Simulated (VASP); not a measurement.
# RbFe2As2 (I4/mmm) in VASP: single point with PBEsol

Aim: the single point of RbFe2As2 with PBEsol.

All numbers are computed with VASP 6.6.1; they aren't measurements. Logs are shortened: lines on timing, memory, paths and dates and some standing lists are left out, and cuts for length are marked.

## Step 1: The cell of the first run

Symmetry: I4/mmm, No. 139, tetragonal system. Conventional cell: a = 3.687 Å, b = 3.687 Å, c = 14.520 Å, α = 90.00°, β = 90.00°, γ = 90.00°. Within 4.5 Å of Rb (site symmetry 4/mmm) lie 8 As at 3.44 Å and 4 Rb at 3.69 Å and 8 Fe at 4.07 Å. Fe (site symmetry -4m2) has 4 As at 2.31 Å and 4 Fe at 2.61 Å within 3.1 Å. Within 3.1 Å of As (site symmetry 4mm) lie 4 Fe at 2.31 Å.

## Step 2: Single point, PBEsol, collinear spin, ferromagnetic start

Input file INCAR:

```
ALGO = Normal
EDIFF = 1E-6
ENCUT = 600
GGA = PS
GGA_COMPAT = False
ISIF = 2
ISMEAR = 0
ISPIN = 2
KPAR = 4
LASPH = True
LCHARG = False
LMAXMIX = 4
LORBIT = 11
LREAL = False
LWAVE = False
MAGMOM = 0 0.9 0.9 0 0
NBANDS = 30
NELM = 200
PREC = Accurate
SIGMA = 0.1
```

Input file KPOINTS:

```
k-points
0
Gamma
  14 14 14
```

Input file POSCAR:

```
RbFe2As2
1.0
   -1.8435461970      1.8435461970      7.2598705017
    1.8435461970     -1.8435461970      7.2598705017
    1.8435461970      1.8435461970     -7.2598705017
Rb Fe As
1 2 2
Direct
    0.0000000000      0.0000000000      0.0000000000
    0.7500000000      0.2500000000      0.5000000000
    0.2500000000      0.7500000000      0.5000000000
    0.3456470889      0.3456470889      0.0000000000
    0.6543529111      0.6543529111      0.0000000000
```

Potentials or basis: VASP PAW PBE potentials, release 64 (Rb_sv, Fe, As).

Command:

```console
$ cat potpaw_PBE.64/Rb_sv/POTCAR potpaw_PBE.64/Fe/POTCAR potpaw_PBE.64/As/POTCAR > POTCAR
$ mpirun -np 4 vasp_std > vasp.out
```

OUTCAR:

```text
EDIFF = 1E-6
   ENCUT = 600
   GGA = PS
   ISIF = 2
   ISMEAR = 0
   ISPIN = 2
   LASPH = True
   LORBIT = 11
   LREAL = False
   NELM = 200
   PREC = Accurate

 ion  position               nearest neighbor table
   1  0.000  0.000  0.000-   5 3.44   4 3.44   5 3.44   4 3.44   5 3.44   4 3.44   4 3.44   5 3.44
                             2 4.07   3 4.07   2 4.07   3 4.07   2 4.07   2 4.07   3 4.07   3 4.07
   2  0.750  0.250  0.500-   4 2.31   5 2.31   4 2.31   5 2.31   3 2.61   3 2.61   3 2.61   3 2.61
                             1 4.07   1 4.07   1 4.07   1 4.07
   3  0.250  0.750  0.500-   4 2.31   5 2.31   4 2.31   5 2.31   2 2.61   2 2.61   2 2.61   2 2.61
                             1 4.07   1 4.07   1 4.07   1 4.07
   4  0.346  0.346  0.000-   2 2.31   3 2.31   3 2.31   2 2.31   1 3.44   1 3.44   1 3.44   1 3.44

   5  0.654  0.654  0.000-   3 2.31   2 2.31   2 2.31   3 2.31   1 3.44   1 3.44   1 3.44   1 3.44

  LATTYP: Found a body centered tetragonal cell.
 ALAT       =     3.6870923940
 C/A-ratio  =     3.9379921770

  Lattice vectors:

 A1 = (  -1.8435461970,   1.8435461970,   7.2598705017)
 A2 = (   1.8435461970,  -1.8435461970,   7.2598705017)
 A3 = (   1.8435461970,   1.8435461970,  -7.2598705017)

Analysis of symmetry for initial positions (statically):
=====================================================================
 Subroutine PRICEL returns:
 Original cell was already a primitive cell.

 Routine SETGRP: Setting up the symmetry group for a
 body centered tetragonal supercell.

 Subroutine GETGRP returns: Found 16 space group operations
 (whereof 16 operations were pure point group operations)
 out of a pool of 16 trial point group operations.

The static configuration has the point symmetry D_4h.

Analysis of symmetry for dynamics (positions and initial velocities):
=====================================================================
 Subroutine PRICEL returns:
 Original cell was already a primitive cell.

 Routine SETGRP: Setting up the symmetry group for a
 body centered tetragonal supercell.

 Subroutine GETGRP returns: Found 16 space group operations
 (whereof 16 operations were pure point group operations)
 out of a pool of 16 trial point group operations.

The dynamic configuration has the point symmetry D_4h.

Analysis of structural, dynamic, and magnetic symmetry:
=====================================================================
 Subroutine PRICEL returns:
 Original cell was already a primitive cell.

 Routine SETGRP: Setting up the symmetry group for a
 body centered tetragonal supercell.

 Subroutine GETGRP returns: Found 16 space group operations
[... 143 lines left out ...]
  volume of cell :       98.70
 maximum number of plane-waves:      3341
 NGX is ok and might be reduce to    64
   NGX = 31   NGY = 31   NGZ = 31

 number of electron      34.9999996 magnetization       1.4079490

 Free energy of the ion-electron system (eV)
  ---------------------------------------------------
  ext. energy  EPLUGINS =         0.00000000
  ---------------------------------------------------
  free energy    TOTEN  =       -30.60065970 eV

  energy without entropy =      -30.57934954  energy(sigma->0) =      -30.59000462

 E-fermi :   3.9755     XC(G=0): -10.2776

 val. band max:        3.9728235491   @ k =   0.3571   0.1429   0.1429
 cond. band min:       3.9765466647   @ k =  -0.4286   0.4286   0.0714
 fundamental gap:      0.0037231156
 Fermi energy:         3.9754660777

 spin component 1

 k-point     1 :       0.0000    0.0000    0.0000
  band No.  band energies     occupation
      1     -23.4198      1.00000
      2      -8.3399      1.00000
      3      -8.1484      1.00000
      4      -7.2369      1.00000
      5      -7.2369      1.00000
      6      -6.3043      1.00000
[... 757 lines left out ...]
     28      11.0237      0.00000
     29      11.6189      0.00000

 [... further k-points ...]

 spin component 2

 k-point     1 :       0.0000    0.0000    0.0000
  band No.  band energies     occupation
      1     -23.4269      1.00000
      2      -8.3732      1.00000
      3      -8.1799      1.00000
      4      -7.2451      1.00000
      5      -7.2451      1.00000
      6      -6.3271      1.00000
[... 757 lines left out ...]
     28      11.0335      0.00000
     29      11.7313      0.00000

 [... further k-points ...]

 [bands above 29 left out]

------------------------ aborting loop because EDIFF is reached ----------------------------------------

  FORCE on cell =-STRESS in cart. coord.  units (eV):
  Direction    XX          YY          ZZ          XY          YZ          ZX
  --------------------------------------------------------------------------------------
  -------------------------------------------------------------------------------------
  Total        0.2349079      0.2349079      0.1622211      0.0000000      0.0000000      0.0000000
  in kB        3.8133908      3.8133908      2.6334256      0.0000000      0.0000000      0.0000000
  external PRESSURE =       3.4200690 kB  Pullay stress =       0.0000000 kB

 VOLUME and BASIS-vectors are now :
 -----------------------------------------------------------------------------
  energy-cutoff  :      600.00
  volume of cell :       98.70
      direct lattice vectors                 reciprocal lattice vectors
    -1.843546197  1.843546197  7.259870502     0.000000000  0.271216420  0.068871752
     1.843546197 -1.843546197  7.259870502     0.271216420  0.000000000  0.068871752
     1.843546197  1.843546197 -7.259870502     0.271216420  0.271216420  0.000000000

 POSITION                                       TOTAL-FORCE (eV/Angst)
 -----------------------------------------------------------------------------------
      0.00000      0.00000      0.00000         0.000000      0.000000      0.000000
      0.00000      1.84355      3.62994         0.000000      0.000000      0.000000
      1.84355      0.00000      3.62994         0.000000      0.000000      0.000000
      0.00000      0.00000      5.01871        -0.000000     -0.000000      0.024707
      0.00000      0.00000      9.50103        -0.000000     -0.000000     -0.024707
 -----------------------------------------------------------------------------------
    total drift:                               -0.000000     -0.000000     -0.000000

  FREE ENERGIE OF THE ION-ELECTRON SYSTEM (eV)
  ---------------------------------------------------
  free  energy   TOTEN  =       -30.6006597002 eV

  energy  without entropy=      -30.5793495361  energy(sigma->0) =      -30.59000462

 total charge

# of ion       s       p       d       tot
------------------------------------------
    1        1.944   5.337   0.049   7.330
    2        0.448   0.543   6.454   7.446
    3        0.448   0.543   6.454   7.446
    4        1.229   1.583   0.073   2.885
    5        1.229   1.583   0.073   2.885
--------------------------------------------------
tot          5.297   9.590  13.104  27.991

 magnetization (x)

# of ion       s       p       d       tot
------------------------------------------
    1       -0.001  -0.003  -0.003  -0.007
    2        0.004   0.001   0.819   0.824
    3        0.004   0.001   0.819   0.824
    4       -0.001  -0.068   0.001  -0.069
    5       -0.001  -0.068   0.001  -0.069
--------------------------------------------------
tot          0.003  -0.138   1.638   1.504
```

Run time: 20 min. Hardware: 4 MPI ranks of AMD EPYC 9R45 (Zen 5), shared host; peak memory 1.8 GiB.

What came out:

- Free energy: -30.6007 eV
- Pressure: 0.3 GPa
- Largest force: 0.025 eV/Å
- Net moment: 1.41 μB per cell
- Site moments: Rb -0.01; Fe +0.82; As -0.07 μB
- Valence electrons inside the program's atomic spheres: Rb 7.33; Fe 7.45; As 2.88

Forces on the atoms (eV/Å):
```
Rb   0.000  0.000  0.000
Fe   0.000  0.000  0.000
Fe   0.000  0.000  0.000
As   0.000  0.000  0.025
As   0.000  0.000 -0.025
```

Levels at points of the mesh, in eV from the Fermi level:
Spin up:
| k point | band 16 | band 17 | band 18 | band 19 | band 20 | band 21 |
| --- | --- | --- | --- | --- | --- | --- |
| (0.00, 0.00, 0.00) | -0.37 | 0.15 | 0.15 | 0.58 | 1.58 | 3.23 |
| (0.50, 0.00, 0.00) | -1.38 | -1.05 | -1.04 | 1.01 | 1.21 | 2.34 |
| (0.50, 0.50, 0.00) | -1.68 | -0.96 | -0.80 | -0.66 | -0.66 | 0.96 |
| (0.50, 0.50, 0.50) | -0.37 | -0.29 | 0.23 | 0.23 | 0.58 | 2.97 |
Spin down:
```csv
k point,band 14,band 15,band 16,band 17,band 18,band 19,band 20,band 21
"(0.00, 0.00, 0.00)",-0.72,-0.38,0.66,0.78,0.78,1.24,1.70,3.21
"(0.50, 0.00, 0.00)",-0.95,-0.59,-0.57,-0.45,-0.44,1.39,1.67,2.63
"(0.50, 0.50, 0.00)",-1.57,-1.53,-1.45,-0.15,-0.04,0.27,0.27,1.48
"(0.50, 0.50, 0.50)",-0.41,-0.28,0.06,0.66,0.84,0.84,1.24,3.29
```

Caveat: the PAW data sets were made with another functional, which shifts forces and pressure a little; the run started ferromagnetic, and an antiferromagnetic order may lie lower in energy.
